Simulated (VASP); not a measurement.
# CdPd (Pmmm) in VASP: a series of runs, part 2 of 2

VASP 6.6.1. Earlier steps stand in the parts before.

## (3) Single point, r2SCAN (strain +0.0250 x Voigt [1, 0, 0, 0, 0, 0])

File POSCAR:

```
CdPd
1.0
    3.1032900000      0.0000000000      0.0000000000
    0.0000000000      3.0276000000      0.0000000000
    0.0000000000      0.0000000000      3.6310000000
Cd Pd
1 1
Direct
    0.0000000000      0.0000000000      0.0000000000
    0.5000000000      0.5000000000      0.5000000000
```

File INCAR.step1:

```
SYSTEM = CdPd
PREC     = Accurate       ! precision mode
ENCUT    = 520            ! plane-wave cutoff, eV
ISMEAR   = 0              ! smearing method
SIGMA    = 0.15           ! smearing width, eV
LREAL    = .False.        ! projectors in reciprocal space
LASPH    = .True.         ! aspherical terms in the spheres
NELM     = 80             ! most SCF steps
NBANDS   = 18             ! bands
GGA      = PE             ! functional
ALGO     = Normal         ! electronic algorithm
EDIFF    = 1E-4           ! SCF threshold, eV
LWAVE    = .True.         ! write WAVECAR
LCHARG   = .False.        ! write CHGCAR
```

File INCAR.step2:

```
SYSTEM = CdPd
PREC     = Accurate       ! precision mode
ENCUT    = 520            ! plane-wave cutoff, eV
EDIFF    = 1E-6           ! SCF threshold, eV
ISMEAR   = 0              ! smearing method
SIGMA    = 0.15           ! smearing width, eV
LREAL    = .False.        ! projectors in reciprocal space
LASPH    = .True.         ! aspherical terms in the spheres
NELM     = 80             ! most SCF steps
ALGO     = Normal         ! electronic algorithm
ISIF     = 2              ! what is computed and relaxed
LWAVE    = .False.        ! write WAVECAR
LCHARG   = .False.        ! write CHGCAR
METAGGA  = R2SCAN         ! meta-GGA
LMIXTAU  = .True.       
NBANDS   = 18             ! bands
ISTART   = 1
```

File KPOINTS:

```
regular mesh
0
Gamma
  16 16 14
  0 0 0
```

Potentials or basis: VASP PAW PBE potentials, release 64 (Cd, Pd).

Run with:

```bash
> cat potpaw_PBE.64/Cd/POTCAR potpaw_PBE.64/Pd/POTCAR > POTCAR
> cp INCAR.step1 INCAR
> mpirun -np 1 vasp_std > vasp.out
> cp INCAR.step2 INCAR
> mpirun -np 1 vasp_std > vasp.out
```

OUTCAR:

```text
SYSTEM = CdPd
   PREC = Accurate
   ENCUT = 520
   EDIFF = 1E-6
   ISMEAR = 0
   LREAL = .False.
   LASPH = .True.
   NELM = 80
   ISIF = 2
   METAGGA = R2SCAN
   ISTART = 1

 ion  position               nearest neighbor table
   1  0.000  0.000  0.000-   2 2.83   2 2.83   2 2.83   2 2.83   2 2.83   2 2.83   2 2.83   2 2.83

   2  0.500  0.500  0.500-   1 2.83   1 2.83   1 2.83   1 2.83   1 2.83   1 2.83   1 2.83   1 2.83

  LATTYP: Found a simple orthorhombic cell.
 ALAT       =     3.0276000000
 B/A-ratio  =     1.0250000000
 C/A-ratio  =     1.1992997754

  Lattice vectors:

 A1 = (   0.0000000000,  -3.0276000000,   0.0000000000)
 A2 = (   3.1032900000,   0.0000000000,   0.0000000000)
 A3 = (   0.0000000000,   0.0000000000,   3.6310000000)

Analysis of symmetry for initial positions (statically):
=====================================================================
 Subroutine PRICEL returns:
 Original cell was already a primitive cell.

 Routine SETGRP: Setting up the symmetry group for a
 simple orthorhombic supercell.

 Subroutine GETGRP returns: Found  8 space group operations
 (whereof  8 operations were pure point group operations)
 out of a pool of  8 trial point group operations.

The static configuration has the point symmetry D_2h.

Analysis of symmetry for dynamics (positions and initial velocities):
=====================================================================
 Subroutine PRICEL returns:
 Original cell was already a primitive cell.

 Routine SETGRP: Setting up the symmetry group for a
 simple orthorhombic supercell.

 Subroutine GETGRP returns: Found  8 space group operations
 (whereof  8 operations were pure point group operations)
 out of a pool of  8 trial point group operations.

The dynamic configuration has the point symmetry D_2h.

 Subroutine INISYM returns: Found  8 space group operations
 (whereof  8 operations are pure point group operations),
 and found     1 'primitive' translations

----------------------------------------------------------------------------------------

                                     Primitive cell

  volume of cell :      34.1151

  direct lattice vectors                    reciprocal lattice vectors
     3.103290000  0.000000000  0.000000000     0.322238656  0.000000000  0.000000000
     0.000000000  3.027600000  0.000000000     0.000000000  0.330294623  0.000000000
     0.000000000  0.000000000  3.631000000     0.000000000  0.000000000  0.275406224

  length of vectors
     3.103290000  3.027600000  3.631000000     0.322238656  0.330294623  0.275406224

  position of ions in fractional coordinates (direct lattice)
     0.000000000  0.000000000  0.000000000
     0.500000000  0.500000000  0.500000000

  ion indices of the primitive-cell ions
   primitive index   ion index
                 1           1
                 2           2

----------------------------------------------------------------------------------------

 KPOINTS: regular mesh

Automatic generation of k-mesh.
 Grid dimensions read from file:
 generate k-points for:   16   16   14

 Generating k-lattice:

  Cartesian coordinates                     Fractional coordinates (reciprocal lattice)
     0.020139916  0.000000000  0.000000000     0.062500000  0.000000000  0.000000000
     0.000000000  0.020643414  0.000000000     0.000000000  0.062500000  0.000000000
     0.000000000  0.000000000  0.019671873     0.000000000  0.000000000  0.071428571

  Length of vectors
     0.020139916  0.020643414  0.019671873

  Shift w.r.t. Gamma in fractional coordinates (k-lattice)
     0.000000000  0.000000000  0.000000000

 Subroutine IBZKPT returns following result:
 ===========================================

 Found    648 irreducible k-points:

 Following reciprocal coordinates:
            Coordinates               Weight
  0.000000  0.000000  0.000000      1.000000
  0.062500  0.000000  0.000000      2.000000
  0.125000  0.000000  0.000000      2.000000
  0.187500  0.000000  0.000000      2.000000
  0.250000  0.000000  0.000000      2.000000
  0.312500  0.000000  0.000000      2.000000
[... 16 lines left out ...]
  0.250000  0.125000  0.000000      4.000000
  0.312500  0.125000  0.000000      4.000000
 [... further k-points ...]
   k-points           NKPTS =    648   k-points in BZ     NKDIM =    648   number of bands    NBANDS=     18
   number of dos      NEDOS =    301   number of ions     NIONS =      2
   total plane-waves  NPLWV =  16128
   dimension x,y,z NGX =    24 NGY =   24 NGZ =   28
   dimension x,y,z NGXF=    48 NGYF=   48 NGZF=   56
   ions per type =               1   1
   NGX,Y,Z   is equivalent  to a cutoff of  12.86, 13.18, 12.82 a.u.
   NGXF,Y,Z  is equivalent  to a cutoff of  25.71, 26.36, 25.64 a.u.
 SYSTEM =  CdPd
   PREC   = accura    normal or accurate (medium, high low for compatibility)
   ISTART =      1    job   : 0-new  1-cont  2-samecut
   ICHARG =      0    charge: 1-file 2-atom 10-const
   ISPIN  =      1    spin polarized calculation?
   LNONCOLLINEAR =      F non collinear calculations
   LSORBIT =      F    spin-orbit coupling
   LASPH  =      T    aspherical Exc in radial PAW
   ENCUT  =  520.0 eV  38.22 Ry    6.18 a.u.   5.77  5.63  6.75*2*pi/ulx,y,z
   NELM   =     80;   NELMIN=  2; NELMDL=  0     # of ELM steps
   EDIFF  = 0.1E-05   stopping-criterion for ELM
   LREAL  =      F    real-space projection
   EDIFFG = 0.1E-04   stopping-criterion for IOM
   NSW    =      0    number of steps for IOM
   IBRION =     -1    ionic relax: 0-MD 1-quasi-New 2-CG
   NFREE  =      0    steps in history (QN), initial steepest desc. (CG)
   ISIF   =      2    stress and relaxation
   ISYM   =      2    0-nonsym 1-usesym 2-fastsym
   POTIM  = 0.5000    time-step for ionic-motion
   TEBEG  =    0.0;   TEEND  =   0.0 temperature during run
   PSTRESS=    0.0 pullay stress
   NELECT =      22.0000    total number of electrons
   NUPDOWN=      -1.0000    fix difference up-down
   EMIN   =  10.00;   EMAX   =-10.00  energy-range for DOS
   EFERMI =   0.00;   METHOD = LEGACY
   ISMEAR =     0;   SIGMA  =   0.15  broadening in eV -4-tet -1-fermi 0-gaus
   EFERMI_NEDOS =   21; number of points for ismear=-14 and -15
   IALGO  =     38    algorithm
   IMIX   =      4    mixing-type and parameters
     AMIX     =   0.40;   BMIX     =  1.00
     AMIX_MAG =   1.60;   BMIX_MAG =  1.00
  volume/ion in A,a.u.               =      17.06       115.11
  Fermi-wavevector in a.u.,A,eV,Ry     =   1.414382  2.672794 27.218130  2.000476
  Thomas-Fermi vector in A             =   2.535930
   LORBIT       =      0    0 simple, 1 ext, 2 COOP (PROOUT), +10 PAW based schemes
   METAGGA = R2SCAN    functional components
   LHFCALC =     F    Hartree Fock is set to
   AEXX    =    0.0000 exact exchange contribution
   IVDW    =     0    specifies the selected vdW correction
   LEPSILON=     F    determine dielectric tensor
   LRPA    =     F    only Hartree local field effects (RPA)
 non-spin polarized calculation
 Gauss-broadening in eV      SIGMA  =   0.15
  energy-cutoff  :      520.00
  volume of cell :       34.12
 maximum number of plane-waves:       938
 NGX is ok and might be reduce to    24
   NGX = 11   NGY = 11   NGZ = 13

 number of electron      21.9999998 magnetization

 Free energy of the ion-electron system (eV)
  ---------------------------------------------------
  ext. energy  EPLUGINS =         0.00000000
  ---------------------------------------------------
  free energy    TOTEN  =       -43.93777719 eV

  energy without entropy =      -43.93125214  energy(sigma->0) =      -43.93451467

 E-fermi :   6.1186     XC(G=0): -13.1694

 val. band max:        6.1174056265   @ k =   0.5000   0.1250   0.3571
 cond. band min:       6.1235124091   @ k =   0.5000   0.1250   0.0000
 fundamental gap:      0.0061067826
 Fermi energy:         6.1185693291

 k-point     1 :       0.0000    0.0000    0.0000
  band No.  band energies     occupation
      1      -3.7229      2.00000
      2      -3.5202      2.00000
      3      -2.7391      2.00000
      4      -2.6812      2.00000
      5      -2.6116      2.00000
      6      -2.4991      2.00000
[... 10 lines left out ...]
     17      21.4086      0.00000
     18      23.1587      0.00000
[... 463 lines left out ...]
 k-point    24 :       0.3125    0.1250    0.0000
  band No.  band energies     occupation
      1      -3.3468      2.00000
      2      -2.9998      2.00000
      3      -2.9862      2.00000
      4      -2.8551      2.00000
      5      -2.6831      2.00000
      6      -0.4972      2.00000
[... 10 lines left out ...]
     17      20.8832      0.00000
     18      21.7757      0.00000

 [... further k-points ...]
[... 5 lines left out ...]
  --------------------------------------------------------------------------------------
  -------------------------------------------------------------------------------------
  Total       -0.2028775      0.1560878      0.0877603      0.0000000      0.0000000      0.0000000
  in kB       -9.5279037      7.3304787      4.1215592      0.0000000      0.0000000      0.0000000
  external PRESSURE =       0.6413781 kB  Pullay stress =       0.0000000 kB

 VOLUME and BASIS-vectors are now :
 -----------------------------------------------------------------------------
  energy-cutoff  :      520.00
  volume of cell :       34.12
      direct lattice vectors                 reciprocal lattice vectors
     3.103290000  0.000000000  0.000000000     0.322238656  0.000000000  0.000000000
     0.000000000  3.027600000  0.000000000     0.000000000  0.330294623  0.000000000
     0.000000000  0.000000000  3.631000000     0.000000000  0.000000000  0.275406224

 POSITION                                       TOTAL-FORCE (eV/Angst)
 -----------------------------------------------------------------------------------
      0.00000      0.00000      0.00000         0.000000      0.000000      0.000000
      1.55164      1.51380      1.81550         0.000000      0.000000      0.000000
 -----------------------------------------------------------------------------------
    total drift:                                0.000000      0.000000     -0.000000

  FREE ENERGIE OF THE ION-ELECTRON SYSTEM (eV)
  ---------------------------------------------------
  free  energy   TOTEN  =       -43.9377771944 eV

  energy  without entropy=      -43.9312521447  energy(sigma->0) =      -43.93451467
```

Wall time 6.4 min (1 thread of Intel Xeon 6975P-C (Granite Rapids), shared host); peak memory 0.5 GiB.

What came out:

```
Free energy            : -43.9378 eV
Pressure               : 0.1 GPa
Band gap on the k mesh : zero (bands 11 and 12 overlap by 5.81 eV)
```

Stress tensor (GPa, compression positive):
```
-0.95  0.00  0.00
 0.00  0.73  0.00
 0.00  0.00  0.41
```

Caveat: the cell differs from its parent crystal (strain +0.0250 x Voigt [1, 0, 0, 0, 0, 0]); the PAW data sets were made with another functional, which shifts forces and pressure a little.
